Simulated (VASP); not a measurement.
# Na2LiNF6 (Fm-3m) in VASP: notebook, part 2 of 2

VASP 6.6.1.

### 3 Single point, PBEsol

Input file INCAR:

```
SYSTEM = Na2LiNF6
ALGO = Normal
EDIFF = 1E-7
ENCUT = 520
GGA = PS
ISIF = 2
ISMEAR = 0
LASPH = .True.
LCHARG = .False.
LREAL = .False.
LWAVE = .False.
NBANDS = 43
NELM = 100
PREC = Accurate
SIGMA = 0.02
```

Input file KPOINTS:

```
k-points
0
Gamma
  6 6 6
  0 0 0
```

Input file POSCAR:

```
Na2LiNF6
1.0
    0.0000000000      3.7373228045      3.7373228045
    3.7373228045      0.0000000000      3.7373228045
    3.7373228045      3.7373228045      0.0000000000
Na Li N F
2 1 1 6
Direct
    0.2500000000      0.2500000000      0.2500000000
    0.7500000000      0.7500000000      0.7500000000
    0.5000000000      0.5000000000      0.5000000000
    0.0000000000      0.0000000000      0.0000000000
    0.2392648334      0.7607351666      0.7607351666
    0.2392648334      0.7607351666      0.2392648334
    0.7607351666      0.2392648334      0.7607351666
    0.7607351666      0.7607351666      0.2392648334
    0.2392648334      0.2392648334      0.7607351666
    0.7607351666      0.2392648334      0.2392648334
```

Potentials or basis: VASP PAW PBE potentials, release 64 (Na_pv, Li_sv, N, F).

Started as:

```bash
$ cat potpaw_PBE.64/Na_pv/POTCAR potpaw_PBE.64/Li_sv/POTCAR potpaw_PBE.64/N/POTCAR potpaw_PBE.64/F/POTCAR > POTCAR
$ mpirun -np 1 vasp_std > vasp.out
```

OUTCAR:

```text
SYSTEM = Na2LiNF6
   EDIFF = 1E-7
   ENCUT = 520
   GGA = PS
   ISIF = 2
   ISMEAR = 0
   LASPH = .True.
   LREAL = .False.
   NELM = 100
   PREC = Accurate

 ion  position               nearest neighbor table
   1  0.250  0.250  0.250-
   2  0.750  0.750  0.750-
   3  0.500  0.500  0.500-   5 1.95   6 1.95   7 1.95   8 1.95   9 1.95  10 1.95
   4  0.000  0.000  0.000-   5 1.79   6 1.79   7 1.79   8 1.79   9 1.79  10 1.79
   5  0.239  0.761  0.761-   4 1.79   3 1.95
   6  0.239  0.761  0.239-   4 1.79   3 1.95
   7  0.761  0.239  0.761-   4 1.79   3 1.95
   8  0.761  0.761  0.239-   4 1.79   3 1.95
   9  0.239  0.239  0.761-   4 1.79   3 1.95
  10  0.761  0.239  0.239-   4 1.79   3 1.95
[... 942 lines left out ...]
  external PRESSURE =      -2.4383071 kB  Pullay stress =       0.0000000 kB

 VOLUME and BASIS-vectors are now :
 -----------------------------------------------------------------------------
  energy-cutoff  :      520.00
  volume of cell :      104.40
      direct lattice vectors                 reciprocal lattice vectors
     0.000000000  3.737322805  3.737322805    -0.133785607  0.133785607  0.133785607
     3.737322805  0.000000000  3.737322805     0.133785607 -0.133785607  0.133785607
     3.737322805  3.737322805  0.000000000     0.133785607  0.133785607 -0.133785607

 POSITION                                       TOTAL-FORCE (eV/Angst)
 -----------------------------------------------------------------------------------
      1.86866      1.86866      1.86866        -0.000000     -0.000000     -0.000000
      5.60598      5.60598      5.60598         0.000000     -0.000000     -0.000000
      3.73732      3.73732      3.73732        -0.000000     -0.000000     -0.000000
      0.00000      0.00000      0.00000         0.000000     -0.000000      0.000000
      5.68623      3.73732      3.73732        -0.015865     -0.000000      0.000000
      3.73732      1.78842      3.73732         0.000000      0.015865      0.000000
      3.73732      5.68623      3.73732         0.000000     -0.015865      0.000000
      3.73732      3.73732      5.68623         0.000000     -0.000000     -0.015865
      3.73732      3.73732      1.78842         0.000000     -0.000000      0.015865
      1.78842      3.73732      3.73732         0.015865     -0.000000      0.000000
 -----------------------------------------------------------------------------------
    total drift:                                0.000000      0.000000      0.000000

  FREE ENERGIE OF THE ION-ELECTRON SYSTEM (eV)
  ---------------------------------------------------
  free  energy   TOTEN  =       -40.9651325033 eV

  energy  without entropy=      -40.9651325033  energy(sigma->0) =      -40.96513250
```

stdout:

```text
POSCAR found type information on POSCAR NaLiN F
 POSCAR found :  4 types and      10 ions
 scaLAPACK will be used
 -----------------------------------------------------------------------------
|                                                                             |
|                                                                             |
|     You enforced a specific xc type in the INCAR file but a different       |
|     I HOPE YOU KNOW WHAT YOU ARE DOING!                                     |
|                                                                             |
 -----------------------------------------------------------------------------

 LDA part: xc-table for (Slater+PW92), standard interpolation
 POSCAR, INCAR and KPOINTS ok, starting setup
 FFT: planning ... GRIDC
 FFT: planning ... GRID_SOFT
 FFT: planning ... GRID
 WAVECAR not read
 entering main loop
```

Run time: 1.7 min. Hardware: 1 thread of Oxide Virtual Turin-like, shared host; peak memory 0.22 GiB.

What came out:

```
Free energy            : -40.9651 eV
Largest force          : 0.016 eV/Å
Band gap on the k mesh : 2.76 eV (least direct gap 3.13 eV)
```

Forces in eV/Å, atoms in the order of the input:
```
Na   0.000  0.000  0.000
Na   0.000  0.000  0.000
Li   0.000  0.000  0.000
N    0.000  0.000  0.000
F   -0.016  0.000  0.000
F    0.000  0.016  0.000
F    0.000 -0.016  0.000
F    0.000  0.000 -0.016
F    0.000  0.000  0.016
F    0.016  0.000  0.000
```

Levels at points of the mesh, in eV from the valence-band top:
```tsv
k point	band 30	band 31	band 32	band 33	band 34	band 35
(0.00, 0.00, 0.00)	-0.69	-0.69	-0.69	2.92	2.92	2.92
(0.50, 0.00, 0.00)	-1.03	-0.99	-0.38	2.76	3.48	3.48
(0.50, 0.50, 0.00)	-1.44	-0.70	0.00	3.16	3.16	3.33
```

Caveat: the cutoff is under 1.25 times the usual one of these potentials, so pressure, stress and relaxed cells hold a basis-set (Pulay) error; the PAW data sets were made with another functional, which shifts forces and pressure a little. A k mesh can miss the band edges.

### 4 Relaxation of cell and atoms, PBEsol

This run uses another cell than the first one, of 10.95 Å³/atom.

Input file INCAR:

```
PREC = Accurate
ENCUT = 600
EDIFF = 1E-6
ISMEAR = 0
SIGMA = 0.02
LREAL = F
LASPH = T
NELM = 80
ALGO = Normal
ISIF = 3
LWAVE = F
LCHARG = F
GGA = PS
IBRION = 2
NSW = 70
EDIFFG = -0.005
```

Input file KPOINTS:

```
regular mesh
0
Gamma
  6 6 6
```

Input file POSCAR:

```
Na2LiNF6
1.0
    0.0000000000      3.7977436534      3.7977436534
    3.7977436534      0.0000000000      3.7977436534
    3.7977436534      3.7977436534      0.0000000000
Na Li N F
2 1 1 6
Direct
    0.2500000000      0.2500000000      0.2500000000
    0.7500000000      0.7500000000      0.7500000000
    0.5000000000      0.5000000000      0.5000000000
    0.0000000000      0.0000000000      0.0000000000
    0.2389011946      0.7610988054      0.7610988054
    0.2389011946      0.7610988054      0.2389011946
    0.7610988054      0.2389011946      0.7610988054
    0.7610988054      0.7610988054      0.2389011946
    0.2389011946      0.2389011946      0.7610988054
    0.7610988054      0.2389011946      0.2389011946
```

Started as:

```bash
$ cat potpaw_PBE.64/Na_pv/POTCAR potpaw_PBE.64/Li_sv/POTCAR potpaw_PBE.64/N/POTCAR potpaw_PBE.64/F/POTCAR > POTCAR
$ mpirun -np 1 vasp_std > vasp.out
```

It took 11 min on 1 thread of Oxide Virtual Turin-like, shared host; peak memory 0.33 GiB.

It converged, with:

```yaml
Free_energy: -40.9996 eV
Relaxed_volume: 10.36 Å³/atom
Relaxed_cell: a = 5.272 Å, b = 5.272 Å, c = 5.272 Å, α = 60.00°, β = 60.00°, γ = 60.00°
Space_group_after_relaxing_to_0.1_Å: Fm-3m (No. 225)
Energy_gained_by_relaxing: 6.6 meV/atom
Ionic_steps: 6
Pressure_after_relaxing: 0.0 GPa
Band_gap_on_the_k_mesh: 2.76 eV (least direct gap 3.14 eV)
```

Step by step:
| step | energy change (eV) | largest force (eV/Å) | pressure (GPa) | volume (Å³) |
| --- | --- | --- | --- | --- |
| 1 | 0.0000 | 0.1990 | -3.56 | 109.55 |
| 2 | -0.0532 | 0.1742 | -0.69 | 105.73 |
| 3 | -0.0534 | 0.1989 | -0.51 | 105.50 |
| 4 | -0.0633 | 0.0942 | -0.23 | 104.50 |
| 5 | -0.0661 | 0.0169 | -0.05 | 103.78 |
| 6 | -0.0662 | 0.0017 | -0.02 | 103.61 |

Final structure:
```cif
data_structure
_symmetry_space_group_name_H-M 'P 1'
_symmetry_Int_Tables_number 1
_cell_length_a 5.2720
_cell_length_b 5.2720
_cell_length_c 5.2720
_cell_angle_alpha 60.000
_cell_angle_beta 60.000
_cell_angle_gamma 60.000
_cell_volume 103.61
loop_
_atom_site_label
_atom_site_type_symbol
_atom_site_fract_x
_atom_site_fract_y
_atom_site_fract_z
_atom_site_occupancy
Na1 Na 0.25000 0.25000 0.25000 1
Na2 Na 0.75000 0.75000 0.75000 1
Li1 Li 0.50000 0.50000 0.50000 1
N1 N 0.00000 0.00000 0.00000 1
F1 F 0.23968 0.76032 0.76032 1
F2 F 0.23968 0.76032 0.23968 1
F3 F 0.76032 0.23968 0.76032 1
F4 F 0.76032 0.76032 0.23968 1
F5 F 0.23968 0.23968 0.76032 1
F6 F 0.76032 0.23968 0.23968 1
```

Levels at points of the mesh, in eV from the valence-band top:
```csv
k point,band 30,band 31,band 32,band 33,band 34,band 35
"(0.00, 0.00, 0.00)",-0.70,-0.70,-0.70,2.92,2.92,2.92
"(0.50, 0.00, 0.00)",-1.05,-1.00,-0.38,2.76,3.48,3.48
"(0.50, 0.50, 0.00)",-1.45,-0.71,0.00,3.16,3.16,3.34
```

Caveat: the cutoff is under 1.25 times the usual one of these potentials, so pressure, stress and relaxed cells hold a basis-set (Pulay) error; the PAW data sets were made with another functional, which shifts forces and pressure a little.

### 5 Overview

| task | cell | cutoff (eV) | gap on the mesh (eV) | largest force (eV/Å) |
| --- | --- | --- | --- | --- |
| single point | a = 5.287 Å, angles 60.0°, 10 atoms, atomic positions A | 520 | 2.76 | 0.01 |
| single point | a = 5.285 Å, angles 60.0°, 10 atoms, atomic positions A | 520 | 2.76 | 0.02 |
| relaxation of cell and atoms | relaxed from a = 5.371 Å, angles 60.0°, 10 atoms, atomic positions B | 600 | 2.76 | - |

Alike in all rows: level PBEsol; potentials or basis VASP PAW PBE potentials, release 64 (Na_pv, Li_sv, N, F); no spin polarisation; k mesh 6 × 6 × 6; smearing gaussian 0.02 eV.

Caveats: the cutoff is under 1.25 times the usual one of these potentials, so pressure, stress and relaxed cells hold a basis-set (Pulay) error; the PAW data sets were made with another functional, which shifts forces and pressure a little.

Absolute energies hang on the potentials; compare differences alone.
